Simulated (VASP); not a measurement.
# Driving VASP from ASE on Nb3Sn

Do ASE scripts that read Nb3Sn from different structure formats give one answer, and do several routes find one equilibrium volume? All runs use PBE. Left out of this account: 1 further run (self-consistent run: a reference on another mesh). The start is a cell from a database of measured crystal structures.

Method: PBE; plane waves and PAW (Nb_sv, Sn_d), in VASP 6.6.1.

Most raw output is cut from this account.

## (1) Set-up

It takes space group Pm-3n (No. 223, cubic). Conventional cell: a = 5.282 Å, b = 5.282 Å, c = 5.282 Å, α = 90.00°, β = 90.00°, γ = 90.00°. Nearest to Nb lie 2 Nb at 2.64 Å and 4 Sn at 2.95 Å. Nearest to Sn lie 12 Nb at 2.95 Å. Farther neighbours are not listed.

As a file:

```xyz
8
Lattice="5.2821 0.0000 0.0000 0.0000 5.2821 0.0000 0.0000 0.0000 5.2821" Properties=species:S:1:pos:R:3 pbc="T T T"
Nb    1.3205    0.0000    2.6410
Nb    2.6410    3.9616    0.0000
Nb    3.9616    0.0000    2.6410
Nb    2.6410    1.3205    0.0000
Nb    0.0000    2.6410    3.9616
Nb    0.0000    2.6410    1.3205
Sn    0.0000    0.0000    0.0000
Sn    2.6410    2.6410    2.6410
```

## (2) Total energy, forces and stress (PBE, through ASE)

A single point through ASE, with the structure typed into the script.

run.py

```python
import numpy as np
from ase.calculators.vasp import Vasp
from ase import Atoms
from ase.dft.bandgap import bandgap

atoms = Atoms(['Nb', 'Nb', 'Nb', 'Nb', 'Nb', 'Nb', 'Sn', 'Sn'],
              cell=[[5.2821, 0.0, 0.0], [0.0, 5.2821, 0.0], [0.0, 0.0, 5.2821]],
              scaled_positions=[[0.25, 0.0, 0.5], [0.5, 0.75, 0.0], [0.75, 0.0, 0.5], [0.5, 0.25, 0.0], [0.0, 0.5, 0.75], [0.0, 0.5, 0.25], [0.0, 0.0, 0.0], [0.5, 0.5, 0.5]],
              pbc=True)

calc = Vasp(
    xc='pbe',
    pp='PBE',
    prec='Accurate',
    encut=400,
    ediff=1e-06,
    nelm=100,
    ismear=-1,
    sigma=0.05,
    lreal=False,
    algo='Normal',
    nbands=65,
    lasph=True,
    lorbit=11,
    lwave=False,
    lcharg=False,
    kpar=8,
    isif=2,
    pp_version='64',
    setups={'Nb': '_sv', 'Sn': '_d'},
    kpts=(6, 6, 6),
    gamma=True,
    txt='vasp.out',
)
atoms.calc = calc

print("energy (eV):", round(atoms.get_potential_energy(), 6))
print("Fermi level (eV):", round(calc.get_fermi_level(), 4))
print("forces (eV/A):")
print(np.round(atoms.get_forces(), 4))
print("stress (GPa, Voigt, tension positive):", np.round(atoms.get_stress() * 160.21766, 3))
gap, p1, p2 = bandgap(calc, direct=False)
print("gap on the mesh (eV):", round(gap, 4))
```

Potentials, in the order of the species: Nb_sv and Sn_d (PBE family, release 64).

The run is started by

```bash
$ export ASE_VASP_COMMAND="mpirun -np 8 vasp_std"
$ python run.py
```

Wall time 17 s (8 MPI ranks of AMD EPYC 9R45, shared host); peak memory 2.1 GiB; 1.9 min of CPU time.

At this level the cell is under a pressure of 2.9 GPa, so at these settings it is away from equilibrium.

Numbers from this step:

```
SCF cycles              : 14
electrons               : 106
bands                   : 65
irreducible k-points    : 20
symmetry operations     : 48
free energy (TOTEN)     : -70.3832 eV
energy at zero smearing : -70.3310 eV
Fermi energy            : 11.46 eV
pressure                : 2.891 GPa
metallic                : yes
```

The pressure is 2.89 GPa and the largest force 0.000 eV/Å, so the cell is not at a minimum at these settings.

## (3) Self-consistent run (PBE, through ASE)

The single point through ASE, with the structure read from a CIF with its space group. The mesh changes to 4×4×4, so this is no clean test of the format.

run.py, as its differences from that of step 2:

```diff
@@ -2,9 +2,6 @@
 from ase.calculators.vasp import Vasp
-from ase import Atoms
+from ase.io import read
 from ase.dft.bandgap import bandgap
 
-atoms = Atoms(['Nb', 'Nb', 'Nb', 'Nb', 'Nb', 'Nb', 'Sn', 'Sn'],
-              cell=[[5.2821, 0.0, 0.0], [0.0, 5.2821, 0.0], [0.0, 0.0, 5.2821]],
-              scaled_positions=[[0.25, 0.0, 0.5], [0.5, 0.75, 0.0], [0.75, 0.0, 0.5], [0.5, 0.25, 0.0], [0.0, 0.5, 0.75], [0.0, 0.5, 0.25], [0.0, 0.0, 0.0], [0.5, 0.5, 0.5]],
-              pbc=True)
+atoms = read('Nb3Sn.cif')
 
@@ -30,3 +27,3 @@
     setups={'Nb': '_sv', 'Sn': '_d'},
-    kpts=(6, 6, 6),
+    kpts=(4, 4, 4),
     gamma=True,
```

Nb3Sn.cif

```cif
data_Nb3Sn
_cell_length_a 5.28210000
_cell_length_b 5.28210000
_cell_length_c 5.28210000
_cell_angle_alpha 90.00000000
_cell_angle_beta 90.00000000
_cell_angle_gamma 90.00000000
_space_group_name_H-M_alt 'Pm-3n'
_space_group_name_Hall '-P 4n 2 3'
_space_group_IT_number 223
loop_
_space_group_symop_operation_xyz
'x,y,z'
'-x,-y,-z'
'-y+1/2,x+1/2,z+1/2'
'y+1/2,-x+1/2,-z+1/2'
'-x,-y,z'
'x,y,-z'
'y+1/2,-x+1/2,z+1/2'
'-y+1/2,x+1/2,-z+1/2'
'x,-y,-z'
'-x,y,z'
'-y+1/2,-x+1/2,-z+1/2'
'y+1/2,x+1/2,z+1/2'
'-x,y,-z'
'x,-y,z'
'y+1/2,x+1/2,-z+1/2'
'-y+1/2,-x+1/2,z+1/2'
'z,x,y'
'-z,-x,-y'
'z+1/2,-y+1/2,x+1/2'
'-z+1/2,y+1/2,-x+1/2'
'z,-x,-y'
'-z,x,y'
'z+1/2,y+1/2,-x+1/2'
'-z+1/2,-y+1/2,x+1/2'
'-z,x,-y'
'z,-x,y'
'-z+1/2,-y+1/2,-x+1/2'
'z+1/2,y+1/2,x+1/2'
'-z,-x,y'
'z,x,-y'
'-z+1/2,y+1/2,x+1/2'
'z+1/2,-y+1/2,-x+1/2'
'y,z,x'
'-y,-z,-x'
'x+1/2,z+1/2,-y+1/2'
'-x+1/2,-z+1/2,y+1/2'
'-y,z,-x'
'y,-z,x'
'-x+1/2,z+1/2,y+1/2'
'x+1/2,-z+1/2,-y+1/2'
'-y,-z,x'
'y,z,-x'
'-x+1/2,-z+1/2,-y+1/2'
'x+1/2,z+1/2,y+1/2'
'y,-z,-x'
'-y,z,x'
'x+1/2,-z+1/2,y+1/2'
'-x+1/2,z+1/2,-y+1/2'
loop_
_atom_site_label
_atom_site_type_symbol
_atom_site_symmetry_multiplicity
_atom_site_Wyckoff_symbol
_atom_site_fract_x
_atom_site_fract_y
_atom_site_fract_z
_atom_site_occupancy
Nb1 Nb 6 c 0.2500000000 0.0000000000 0.5000000000 1
Sn1 Sn 2 a 0.0000000000 0.0000000000 0.0000000000 1
```

The job ended after 13 s (8 MPI ranks; peak memory 1.8 GiB).

The k-mesh is coarse for a metal. At this level the cell is under a pressure of 2.6 GPa, so at these settings it is away from equilibrium.

Numbers from this step:

```yaml
scf_cycles: 13
irreducible_k_points: 10
free_energy_toten: -70.3963 eV
energy_at_zero_smearing: -70.3467 eV
fermi_energy: 11.48 eV
pressure: 2.627 GPa
```

The energy lies -1.96 meV an atom from the first script, on another mesh.

## (4) Full relaxation (PBE, through ASE)

The start need not lie at this functional's minimum. ISIF = 3 frees volume, shape and positions, and EDIFFG sets the threshold on forces and stress at which the search stops.

run.py

```python
import numpy as np
from ase.calculators.vasp import Vasp
from ase import Atoms

atoms = Atoms(['Nb', 'Nb', 'Nb', 'Nb', 'Nb', 'Nb', 'Sn', 'Sn'],
              cell=[[5.2821, 0.0, 0.0], [0.0, 5.2821, 0.0], [0.0, 0.0, 5.2821]],
              scaled_positions=[[0.25, 0.0, 0.5], [0.5, 0.75, 0.0], [0.75, 0.0, 0.5], [0.5, 0.25, 0.0], [0.0, 0.5, 0.75], [0.0, 0.5, 0.25], [0.0, 0.0, 0.0], [0.5, 0.5, 0.5]],
              pbc=True)

calc = Vasp(
    xc='pbe',
    pp='PBE',
    prec='Accurate',
    encut=400,
    ediff=1e-06,
    nelm=100,
    ismear=-1,
    sigma=0.05,
    lreal=False,
    algo='Normal',
    nbands=65,
    lasph=True,
    lorbit=11,
    lwave=False,
    lcharg=False,
    kpar=8,
    ibrion=2,
    nsw=60,
    isif=3,
    ediffg=-0.01,
    pp_version='64',
    setups={'Nb': '_sv', 'Sn': '_d'},
    kpts=(6, 6, 6),
    gamma=True,
    txt='vasp.out',
)
atoms.calc = calc

print("energy (eV):", round(atoms.get_potential_energy(), 6))
print("Fermi level (eV):", round(calc.get_fermi_level(), 4))
print("forces (eV/A):")
print(np.round(atoms.get_forces(), 4))
print("stress (GPa, Voigt, tension positive):", np.round(atoms.get_stress() * 160.21766, 3))
print("cell (A, degrees):", np.round(atoms.cell.cellpar(), 4))
print("volume (A^3):", round(atoms.get_volume(), 4))
print("positions:")
print(np.round(atoms.get_scaled_positions(), 5))
```

The job ended after 45 s (8 MPI ranks; peak memory 2.3 GiB).

The run keeps the 48 symmetry operations of its start, so it cannot find a distortion of lower symmetry.

The steps of the relaxation:

| step | energy less that of the first step (eV) | largest force (eV/Å) | pressure (GPa) | volume (Å³) |
| --- | --- | --- | --- | --- |
| 1 | 0.0000 | 0.0000 | 2.89 | 147.37 |
| 2 | 0.0494 | 0.0000 | -4.78 | 154.58 |
| 3 | -0.0224 | 0.0000 | -0.03 | 149.91 |

| conventional cell, symmetrised | before | after | change |
| --- | --- | --- | --- |
| a (Å) | 5.282 | 5.312 | +0.6 % |
| b (Å) | 5.282 | 5.312 | +0.6 % |
| c (Å) | 5.282 | 5.312 | +0.6 % |
| volume (Å³/atom) | 18.42 | 18.74 | +1.7 % |

The relaxed structure:

```
Nb Sn
1.0
     5.31225    0.00000    0.00000
     0.00000    5.31225    0.00000
     0.00000    0.00000    5.31225
Nb Sn
6 2
Cartesian
  1.3281 0.0000 2.6561
  2.6561 3.9842 0.0000
  3.9842 0.0000 2.6561
  2.6561 1.3281 0.0000
  0.0000 2.6561 3.9842
  0.0000 2.6561 1.3281
  0.0000 0.0000 0.0000
  2.6561 2.6561 2.6561
```

Numbers from this step:

```yaml
irreducible_k_points: 20
free_energy_toten: -70.4056 eV
energy_at_zero_smearing: -70.3529 eV
fermi_energy: 11.22 eV
pressure: -0.02523 GPa
scf_cycles_over_all_ionic_steps: 36
```

It ends with forces that vanish by symmetry and a pressure of -0.03 GPa.

## (5) Energy against volume, from ASE (PBE)

An ASE loop scales the volume and fits the energies, which gives the bulk modulus from energies alone.

run.py

```python
import numpy as np
from ase.calculators.vasp import Vasp
from ase.io import read
from ase.eos import EquationOfState
from ase.units import GPa

atoms = read('Nb3Sn.cif')

calc = Vasp(
    xc='pbe',
    pp='PBE',
    prec='Accurate',
    encut=400,
    ediff=1e-06,
    nelm=100,
    ismear=-1,
    sigma=0.05,
    lreal=False,
    algo='Normal',
    nbands=65,
    lasph=True,
    lorbit=11,
    lwave=False,
    lcharg=False,
    kpar=8,
    isif=2,
    pp_version='64',
    setups={'Nb': '_sv', 'Sn': '_d'},
    kpts=(6, 6, 6),
    gamma=True,
    txt='vasp.out',
)
atoms.calc = calc

cell, volumes, energies = atoms.get_cell(), [], []
for x in [0.94, 0.96, 0.98, 1.0, 1.02, 1.04, 1.06]:
    atoms.set_cell(cell * x ** (1 / 3), scale_atoms=True)
    volumes.append(atoms.get_volume())
    energies.append(atoms.get_potential_energy())
    print(f"{x:.2f}  V = {volumes[-1]:.4f} A^3  E = {energies[-1]:.6f} eV")
v0, e0, b0 = EquationOfState(volumes, energies, eos="birchmurnaghan").fit()
print(f"V0 = {v0:.4f} A^3  E0 = {e0:.6f} eV  B0 = {b0 / GPa:.2f} GPa")
```

Nb3Sn.cif

```cif
data_Nb3Sn
_cell_length_a 5.28210000
_cell_length_b 5.28210000
_cell_length_c 5.28210000
_cell_angle_alpha 90.00000000
_cell_angle_beta 90.00000000
_cell_angle_gamma 90.00000000
_space_group_name_H-M_alt 'P1'
_space_group_name_Hall 'P 1'
_space_group_IT_number 1
loop_
_space_group_symop_operation_xyz
'x,y,z'
loop_
_atom_site_label
_atom_site_type_symbol
_atom_site_symmetry_multiplicity
_atom_site_Wyckoff_symbol
_atom_site_fract_x
_atom_site_fract_y
_atom_site_fract_z
_atom_site_occupancy
Nb1 Nb 1 a 0.2500000000 0.0000000000 0.5000000000 1
Nb2 Nb 1 a 0.5000000000 0.7500000000 0.0000000000 1
Nb3 Nb 1 a 0.7500000000 0.0000000000 0.5000000000 1
Nb4 Nb 1 a 0.5000000000 0.2500000000 0.0000000000 1
Nb5 Nb 1 a 0.0000000000 0.5000000000 0.7500000000 1
Nb6 Nb 1 a 0.0000000000 0.5000000000 0.2500000000 1
Sn1 Sn 1 a 0.0000000000 0.0000000000 0.0000000000 1
Sn2 Sn 1 a 0.5000000000 0.5000000000 0.5000000000 1
```

Wall time 2 min (8 MPI ranks); peak memory 2.1 GiB.

Numbers from this step:

| Item | Value |
| --- | --- |
| bulk modulus | 163.6 GPa |
| equilibrium volume of the fit | 18.81 Å³/atom |

The fitted volume lies +0.36 % from the relaxed one.

## (6) Relaxation driven by ASE (PBE)

Here ASE drives the relaxation and calls VASP for forces and stress at each step.

run.py

```python
import numpy as np
from ase.calculators.vasp import Vasp
from ase import Atoms
from ase.optimize import BFGS
from ase.filters import FrechetCellFilter

atoms = Atoms(['Nb', 'Nb', 'Nb', 'Nb', 'Nb', 'Nb', 'Sn', 'Sn'],
              cell=[[5.2821, 0.0, 0.0], [0.0, 5.2821, 0.0], [0.0, 0.0, 5.2821]],
              scaled_positions=[[0.25, 0.0, 0.5], [0.5, 0.75, 0.0], [0.75, 0.0, 0.5], [0.5, 0.25, 0.0], [0.0, 0.5, 0.75], [0.0, 0.5, 0.25], [0.0, 0.0, 0.0], [0.5, 0.5, 0.5]],
              pbc=True)

calc = Vasp(
    xc='pbe',
    pp='PBE',
    prec='Accurate',
    encut=400,
    ediff=1e-06,
    nelm=100,
    ismear=-1,
    sigma=0.05,
    lreal=False,
    algo='Normal',
    nbands=65,
    lasph=True,
    lorbit=11,
    lwave=False,
    lcharg=False,
    kpar=8,
    isif=2,
    pp_version='64',
    setups={'Nb': '_sv', 'Sn': '_d'},
    kpts=(6, 6, 6),
    gamma=True,
    txt='vasp.out',
)
atoms.calc = calc

BFGS(FrechetCellFilter(atoms)).run(fmax=0.02, steps=30)
print("cell (A, degrees):", np.round(atoms.cell.cellpar(), 4))
print("volume (A^3):", round(atoms.get_volume(), 4))
print("energy (eV):", round(atoms.get_potential_energy(), 6))
print("Fermi level (eV):", round(calc.get_fermi_level(), 4))
print("forces (eV/A):")
print(np.round(atoms.get_forces(), 4))
print("stress (GPa, Voigt, tension positive):", np.round(atoms.get_stress() * 160.21766, 3))
```

Run time: 53 s. Hardware: 8 MPI ranks; peak memory 2.1 GiB; 6 min of CPU time.

Numbers from this step:

| Item | Value |
| --- | --- |
| optimizer steps | 2 |
| volume after bfgs | 18.73 Å³/atom |

## (7) The runs together

| run | atoms | mesh | energy (eV/atom) | pressure (GPa) |
| --- | --- | --- | --- | --- |
| ASE, structure typed into the script | 8 | 6×6×6 | -8.79138 | 2.891 |
| ASE, structure read from a CIF with its space group | 8 | 4×4×4 | -8.79333 | 2.627 |

## (8) Self-consistent run (PBE, through ASE), changed input

This run is made with a changed input; what comes of it follows.

run.py, as its differences from that of step 6:

```diff
@@ -3,4 +3,3 @@
 from ase import Atoms
-from ase.optimize import BFGS
-from ase.filters import FrechetCellFilter
+from ase.dft.bandgap import bandgap
 
@@ -15,5 +14,5 @@
     prec='Accurate',
-    encut=400,
+    encut=100,
     ediff=1e-06,
-    nelm=100,
+    nelm=88,
     ismear=-1,
@@ -37,5 +36,2 @@
 
-BFGS(FrechetCellFilter(atoms)).run(fmax=0.02, steps=30)
-print("cell (A, degrees):", np.round(atoms.cell.cellpar(), 4))
-print("volume (A^3):", round(atoms.get_volume(), 4))
 print("energy (eV):", round(atoms.get_potential_energy(), 6))
@@ -45 +41,3 @@
 print("stress (GPa, Voigt, tension positive):", np.round(atoms.get_stress() * 160.21766, 3))
+gap, p1, p2 = bandgap(calc, direct=False)
+print("gap on the mesh (eV):", round(gap, 4))
```

The job ended after 4 s (8 MPI ranks; peak memory 0.81 GiB).

Convergence was reached, but on settings outside the sound range, so the numbers are no properties of the crystal.

Against the sound run on this cell (total energy, forces and stress (PBE, through ASE)) the energy at zero smearing moves by +40001.3 meV an atom and the pressure by -1931.87 GPa.

The fault in the input: cutoff far too low (ENCUT = 100). Raise ENCUT to at least the largest default of the data sets.

## (9) What came out

```
energy, ASE, structure typed into the script                : -8.79138 eV/atom
energy, ASE, structure read from a CIF with its space group : -8.79333 eV/atom
volume from VASP's own relaxation                           : 18.74 Å³/atom
volume from the fit of the ASE volume loop                  : 18.81 Å³/atom
volume from BFGS in ASE                                     : 18.73 Å³/atom
```

What this shows: With the structure read from a CIF with its space group, ASE's run differs from the first script by -2.0 meV an atom, which comes from its other mesh. The routes to the equilibrium volume agree within 0.41 %. VASP's relaxation keeps the plane waves of its start, while ASE starts VASP afresh at each cell, and a loop at fixed shape can't relax anything but the volume.

[Lines on the potential files, build, host, timing and source positions are cut from VASP's logs without a mark.]

[Logs are printed without paths, hosts, clocks, repeated set-up lines and the standing remarks that a program may print on its own settings, such as how far it seeks lower states.]

[Hosts, paths, dates, database ids (printed as entryN), source tags and the programs' standing remarks are cut or masked in the printed files.]

[A measured line is paired with the nearest computed mode of its activity, which favours agreement.]

[In band tables of VASP the shares of atoms and orbitals are scaled to a sum of 1 inside the atoms' spheres.]
